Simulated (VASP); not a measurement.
# YSb (Fm-3m) in VASP: single point with PBEsol

Aim: the single point of YSb with PBEsol.

Program: VASP 6.6.1. These are calculated values, not measurements. Logs are shortened: lines on timing, memory, paths and dates and some standing lists are left out, and cuts for length are marked.

## 1. The cell of the first run

The structure is cubic, space group Fm-3m (No. 225). Conventional cell: a = 6.190 Å, b = 6.190 Å, c = 6.190 Å, α = 90.00°, β = 90.00°, γ = 90.00°. Y (site symmetry m-3m) has 6 Sb at 3.10 Å within 4.1 Å. Within 4.1 Å of Sb (site symmetry m-3m) lie 6 Y at 3.10 Å.

## 2. Single point, PBEsol

The input, INCAR:

```
ALGO     = Normal         # electronic algorithm
EDIFF    = 1E-6           # SCF threshold, eV
ENCUT    = 520            # plane-wave cutoff, eV
GGA      = PS             # functional
ISIF     = 2              # what is computed and relaxed
ISMEAR   = 1              # smearing method
LASPH    = True           # aspherical terms in the spheres
LCHARG   = False          # write CHGCAR
LREAL    = False          # projectors in reciprocal space
LWAVE    = False          # write WAVECAR
NBANDS   = 15             # bands
NELM     = 80             # most SCF steps
PREC     = Accurate       # precision mode
SIGMA    = 0.1            # smearing width, eV
```

The input, KPOINTS:

```
k-points
0
Gamma
  11 11 11
```

The input, POSCAR:

```
YSb
1.0
    0.0000000000      3.0950000000      3.0950000000
    3.0950000000      0.0000000000      3.0950000000
    3.0950000000      3.0950000000      0.0000000000
Y Sb
1 1
Direct
    0.5000000000      0.5000000000      0.5000000000
    0.0000000000      0.0000000000      0.0000000000
```

Potentials or basis: VASP PAW PBE potentials, release 64 (Y_sv, Sb).

Run with:

```
cat potpaw_PBE.64/Y_sv/POTCAR potpaw_PBE.64/Sb/POTCAR > POTCAR
mpirun -np 1 vasp_std > vasp.out
```

OUTCAR:

```text
EDIFF = 1E-6
   ENCUT = 520
   GGA = PS
   ISIF = 2
   ISMEAR = 1
   LASPH = True
   LREAL = False
   NELM = 80
   PREC = Accurate

 ion  position               nearest neighbor table
   1  0.500  0.500  0.500-   2 3.10   2 3.10   2 3.10   2 3.10   2 3.10   2 3.10
   2  0.000  0.000  0.000-   1 3.10   1 3.10   1 3.10   1 3.10   1 3.10   1 3.10

  LATTYP: Found a face centered cubic cell.
 ALAT       =     6.1900000000

  Lattice vectors:

 A1 = (   0.0000000000,   3.0950000000,   3.0950000000)
 A2 = (   3.0950000000,   0.0000000000,   3.0950000000)
 A3 = (   3.0950000000,   3.0950000000,   0.0000000000)

Analysis of symmetry for initial positions (statically):
=====================================================================
 Subroutine PRICEL returns:
 Original cell was already a primitive cell.

 Routine SETGRP: Setting up the symmetry group for a
 face centered cubic supercell.

 Subroutine GETGRP returns: Found 48 space group operations
 (whereof 48 operations were pure point group operations)
 out of a pool of 48 trial point group operations.

The static configuration has the point symmetry O_h .

Analysis of symmetry for dynamics (positions and initial velocities):
=====================================================================
 Subroutine PRICEL returns:
 Original cell was already a primitive cell.

 Routine SETGRP: Setting up the symmetry group for a
 face centered cubic supercell.

 Subroutine GETGRP returns: Found 48 space group operations
 (whereof 48 operations were pure point group operations)
 out of a pool of 48 trial point group operations.

The dynamic configuration has the point symmetry O_h .

 Subroutine INISYM returns: Found 48 space group operations
 (whereof 48 operations are pure point group operations),
 and found     1 'primitive' translations

----------------------------------------------------------------------------------------

                                     Primitive cell

  volume of cell :      59.2942

  direct lattice vectors                    reciprocal lattice vectors
     0.000000000  3.095000000  3.095000000    -0.161550889  0.161550889  0.161550889
     3.095000000  0.000000000  3.095000000     0.161550889 -0.161550889  0.161550889
     3.095000000  3.095000000  0.000000000     0.161550889  0.161550889 -0.161550889

  length of vectors
     4.376990976  4.376990976  4.376990976     0.279814347  0.279814347  0.279814347

  position of ions in fractional coordinates (direct lattice)
     0.500000000  0.500000000  0.500000000
     0.000000000  0.000000000  0.000000000

  ion indices of the primitive-cell ions
   primitive index   ion index
                 1           1
                 2           2

----------------------------------------------------------------------------------------

 KPOINTS: k-points

Automatic generation of k-mesh.
 Grid dimensions read from file:
 generate k-points for:   11   11   11

 Generating k-lattice:

  Cartesian coordinates                     Fractional coordinates (reciprocal lattice)
    -0.014686444  0.014686444  0.014686444     0.090909091  0.000000000  0.000000000
     0.014686444 -0.014686444  0.014686444     0.000000000  0.090909091  0.000000000
     0.014686444  0.014686444 -0.014686444     0.000000000  0.000000000  0.090909091

  Length of vectors
     0.025437668  0.025437668  0.025437668

  Shift w.r.t. Gamma in fractional coordinates (k-lattice)
     0.000000000  0.000000000  0.000000000

 Subroutine IBZKPT returns following result:
 ===========================================

 Found     56 irreducible k-points:

 Following reciprocal coordinates:
            Coordinates               Weight
  0.000000  0.000000  0.000000      1.000000
  0.090909  0.000000  0.000000      8.000000
  0.181818  0.000000  0.000000      8.000000
  0.272727  0.000000  0.000000      8.000000
  0.363636  0.000000  0.000000      8.000000
  0.454545  0.000000  0.000000      8.000000
[... 16 lines left out ...]
 -0.272727  0.181818  0.000000     24.000000
 -0.181818  0.181818  0.000000     12.000000
 [... further k-points ...]
   k-points           NKPTS =     56   k-points in BZ     NKDIM =     56   number of bands    NBANDS=     15
   number of dos      NEDOS =    301   number of ions     NIONS =      2
   total plane-waves  NPLWV =  46656
   dimension x,y,z NGX =    36 NGY =   36 NGZ =   36
   dimension x,y,z NGXF=    72 NGYF=   72 NGZF=   72
   ions per type =               1   1
   NGX,Y,Z   is equivalent  to a cutoff of  13.67, 13.67, 13.67 a.u.
   NGXF,Y,Z  is equivalent  to a cutoff of  27.35, 27.35, 27.35 a.u.
 SYSTEM =  unknown system
   PREC   = accura    normal or accurate (medium, high low for compatibility)
   ISTART =      0    job   : 0-new  1-cont  2-samecut
   ICHARG =      2    charge: 1-file 2-atom 10-const
   ISPIN  =      1    spin polarized calculation?
   LNONCOLLINEAR =      F non collinear calculations
   LSORBIT =      F    spin-orbit coupling
   LASPH  =      T    aspherical Exc in radial PAW
   ENCUT  =  520.0 eV  38.22 Ry    6.18 a.u.   8.14  8.14  8.14*2*pi/ulx,y,z
   NELM   =     80;   NELMIN=  2; NELMDL= -5     # of ELM steps
   EDIFF  = 0.1E-05   stopping-criterion for ELM
   LREAL  =      F    real-space projection
   EDIFFG = 0.1E-04   stopping-criterion for IOM
   NSW    =      0    number of steps for IOM
   IBRION =     -1    ionic relax: 0-MD 1-quasi-New 2-CG
   NFREE  =      0    steps in history (QN), initial steepest desc. (CG)
   ISIF   =      2    stress and relaxation
   ISYM   =      2    0-nonsym 1-usesym 2-fastsym
   POTIM  = 0.5000    time-step for ionic-motion
   TEBEG  =    0.0;   TEEND  =   0.0 temperature during run
   PSTRESS=    0.0 pullay stress
   NELECT =      16.0000    total number of electrons
   NUPDOWN=      -1.0000    fix difference up-down
   EMIN   =  10.00;   EMAX   =-10.00  energy-range for DOS
   EFERMI =   0.00;   METHOD = LEGACY
   ISMEAR =     1;   SIGMA  =   0.10  broadening in eV -4-tet -1-fermi 0-gaus
   EFERMI_NEDOS =   21; number of points for ismear=-14 and -15
   IALGO  =     38    algorithm
   IMIX   =      4    mixing-type and parameters
     AMIX     =   0.40;   BMIX     =  1.00
     AMIX_MAG =   1.60;   BMIX_MAG =  1.00
  volume/ion in A,a.u.               =      29.65       200.07
  Fermi-wavevector in a.u.,A,eV,Ry     =   1.057899  1.999139 15.226962  1.119150
  Thomas-Fermi vector in A             =   2.193189
   LORBIT       =      0    0 simple, 1 ext, 2 COOP (PROOUT), +10 PAW based schemes
   GGA     = PS    functional components
   LHFCALC =     F    Hartree Fock is set to
   AEXX    =    0.0000 exact exchange contribution
   IVDW    =     0    specifies the selected vdW correction
   LEPSILON=     F    determine dielectric tensor
   LRPA    =     F    only Hartree local field effects (RPA)
 non-spin polarized calculation
 Methfessel and Paxton  Order N= 1 SIGMA  =   0.10
  energy-cutoff  :      520.00
  volume of cell :       59.29
 maximum number of plane-waves:      1639
 NGX is ok and might be reduce to    36
   NGX = 17   NGY = 17   NGZ = 17

 number of electron      15.9999999 magnetization

 Free energy of the ion-electron system (eV)
  ---------------------------------------------------
  ext. energy  EPLUGINS =         0.00000000
  ---------------------------------------------------
  free energy    TOTEN  =       -13.76514491 eV

  energy without entropy =      -13.76467505  energy(sigma->0) =      -13.76498829

 E-fermi :   5.0560     XC(G=0):  -9.7921

 val. band max:        5.0480041634   @ k =   0.2727   0.2727   0.0000
 cond. band min:       5.0876046648   @ k =   0.4545   0.3636   0.0000
 fundamental gap:      0.0396005014
 Fermi energy:         5.0559609743

 k-point     1 :       0.0000    0.0000    0.0000
  band No.  band energies     occupation
      1     -37.8003      2.00000
      2     -17.7816      2.00000
      3     -17.7816      2.00000
      4     -17.7816      2.00000
      5      -4.8660      2.00000
      6       5.7379     -0.00000
      7       5.7379     -0.00000
      8       5.7379     -0.00000
      9       6.0640     -0.00000
     10       6.0640     -0.00000
     11       6.0640     -0.00000
     12       6.6844     -0.00000
     13       6.6844     -0.00000
     14       8.8457      0.00000
     15      11.4788      0.00000

 k-point     2 :       0.0909    0.0000    0.0000
  band No.  band energies     occupation
      1     -37.7999      2.00000
      2     -17.7898      2.00000
      3     -17.7819      2.00000
      4     -17.7819      2.00000
      5      -4.7790      2.00000
      6       4.8058      2.00230
      7       5.1314      0.04485
      8       5.1314      0.04485
      9       6.2327     -0.00000
     10       6.2327     -0.00000
     11       6.4555     -0.00000
     12       7.3488      0.00000
     13       7.3488      0.00000
     14       9.4253      0.00000
     15      11.7370      0.00000

 k-point     3 :       0.1818    0.0000    0.0000
  band No.  band energies     occupation
      1     -37.7989      2.00000
      2     -17.8119      2.00000
      3     -17.7829      2.00000
      4     -17.7829      2.00000
      5      -4.5297      2.00000
      6       3.5560      2.00000
      7       4.4070      2.00000
      8       4.4070      2.00000
      9       6.5110     -0.00000
     10       6.5110     -0.00000
     11       6.6436     -0.00000
     12       8.4528      0.00000
     13       8.4528      0.00000
     14      10.5154      0.00000
     15      12.2495      0.00000

 k-point     4 :       0.2727    0.0000    0.0000
  band No.  band energies     occupation
      1     -37.7975      2.00000
      2     -17.8405      2.00000
      3     -17.7842      2.00000
      4     -17.7842      2.00000
      5      -4.1572      2.00000
      6       2.3825      2.00000
      7       3.8320      2.00000
      8       3.8320      2.00000
      9       6.8521     -0.00000
     10       6.9272     -0.00000
     11       6.9272     -0.00000
     12       9.6165      0.00000
     13       9.6165      0.00000
     14      10.6363      0.00000
     15      12.9186      0.00000
[... 307 lines left out ...]
 k-point    22 :      -0.3636    0.1818    0.0000
  band No.  band energies     occupation
      1     -37.7949      2.00000
      2     -17.8667      2.00000
      3     -17.8096      2.00000
      4     -17.7886      2.00000
      5      -3.4978      2.00000
      6       1.2966      2.00000
      7       2.9933      2.00000
      8       3.3061      2.00000
      9       7.5104      0.00000
     10       7.6378      0.00000
     11       7.7062      0.00000
     12       9.2630      0.00000
     13       9.7151      0.00000
     14      10.9599      0.00000
     15      12.6620      0.00000

 k-point    23 :      -0.2727    0.1818    0.0000
  band No.  band energies     occupation
      1     -37.7958      2.00000
      2     -17.8527      2.00000
      3     -17.8089      2.00000
      4     -17.7843      2.00000
      5      -3.7513      2.00000
      6       1.7219      2.00000
      7       3.2478      2.00000
      8       3.4093      2.00000
      9       7.0486     -0.00000
     10       7.5054      0.00000
     11       7.9961      0.00000
     12       8.5432      0.00000
     13       9.8988      0.00000
     14      11.6931      0.00000
     15      12.5078      0.00000

 k-point    24 :      -0.1818    0.1818    0.0000
  band No.  band energies     occupation
      1     -37.7970      2.00000
      2     -17.8359      2.00000
      3     -17.8022      2.00000
      4     -17.7815      2.00000
      5      -4.0742      2.00000
      6       2.3418      2.00000
      7       3.6587      2.00000
      8       3.6615      2.00000
      9       6.6815     -0.00000
     10       7.4165      0.00000
     11       7.7157      0.00000
     12       7.8477      0.00000
     13      10.6000      0.00000
     14      10.7344      0.00000
     15      12.5641      0.00000

 [... further k-points ...]
[... 5 lines left out ...]
  --------------------------------------------------------------------------------------
  -------------------------------------------------------------------------------------
  Total       -0.7896128     -0.7896128     -0.7896128      0.0000000      0.0000000     -0.0000000
  in kB      -21.3359900    -21.3359900    -21.3359900      0.0000000      0.0000000     -0.0000000
  external PRESSURE =     -21.3359900 kB  Pullay stress =       0.0000000 kB

 VOLUME and BASIS-vectors are now :
 -----------------------------------------------------------------------------
  energy-cutoff  :      520.00
  volume of cell :       59.29
      direct lattice vectors                 reciprocal lattice vectors
     0.000000000  3.095000000  3.095000000    -0.161550889  0.161550889  0.161550889
     3.095000000  0.000000000  3.095000000     0.161550889 -0.161550889  0.161550889
     3.095000000  3.095000000  0.000000000     0.161550889  0.161550889 -0.161550889

 POSITION                                       TOTAL-FORCE (eV/Angst)
 -----------------------------------------------------------------------------------
      3.09500      3.09500      3.09500        -0.000000     -0.000000     -0.000000
      0.00000      0.00000      0.00000         0.000000      0.000000      0.000000
 -----------------------------------------------------------------------------------
    total drift:                                0.000000      0.000000      0.000000

  FREE ENERGIE OF THE ION-ELECTRON SYSTEM (eV)
  ---------------------------------------------------
  free  energy   TOTEN  =       -13.7651449134 eV

  energy  without entropy=      -13.7646750515  energy(sigma->0) =      -13.76498829
```

It took 53 s on 1 thread of Intel Xeon 6975P-C, shared host; peak memory 0.25 GiB.

Results:

| Quantity | Value |
| --- | --- |
| Free energy | -13.7651 eV |
| Pressure | -2.1 GPa |
| Band gap on the k mesh | zero (bands 8 and 9 overlap by 1.20 eV) |

Caveat: the PAW data sets were made with another functional, which shifts forces and pressure a little; spin-orbit coupling is left out, which moves the levels of the heavy elements.
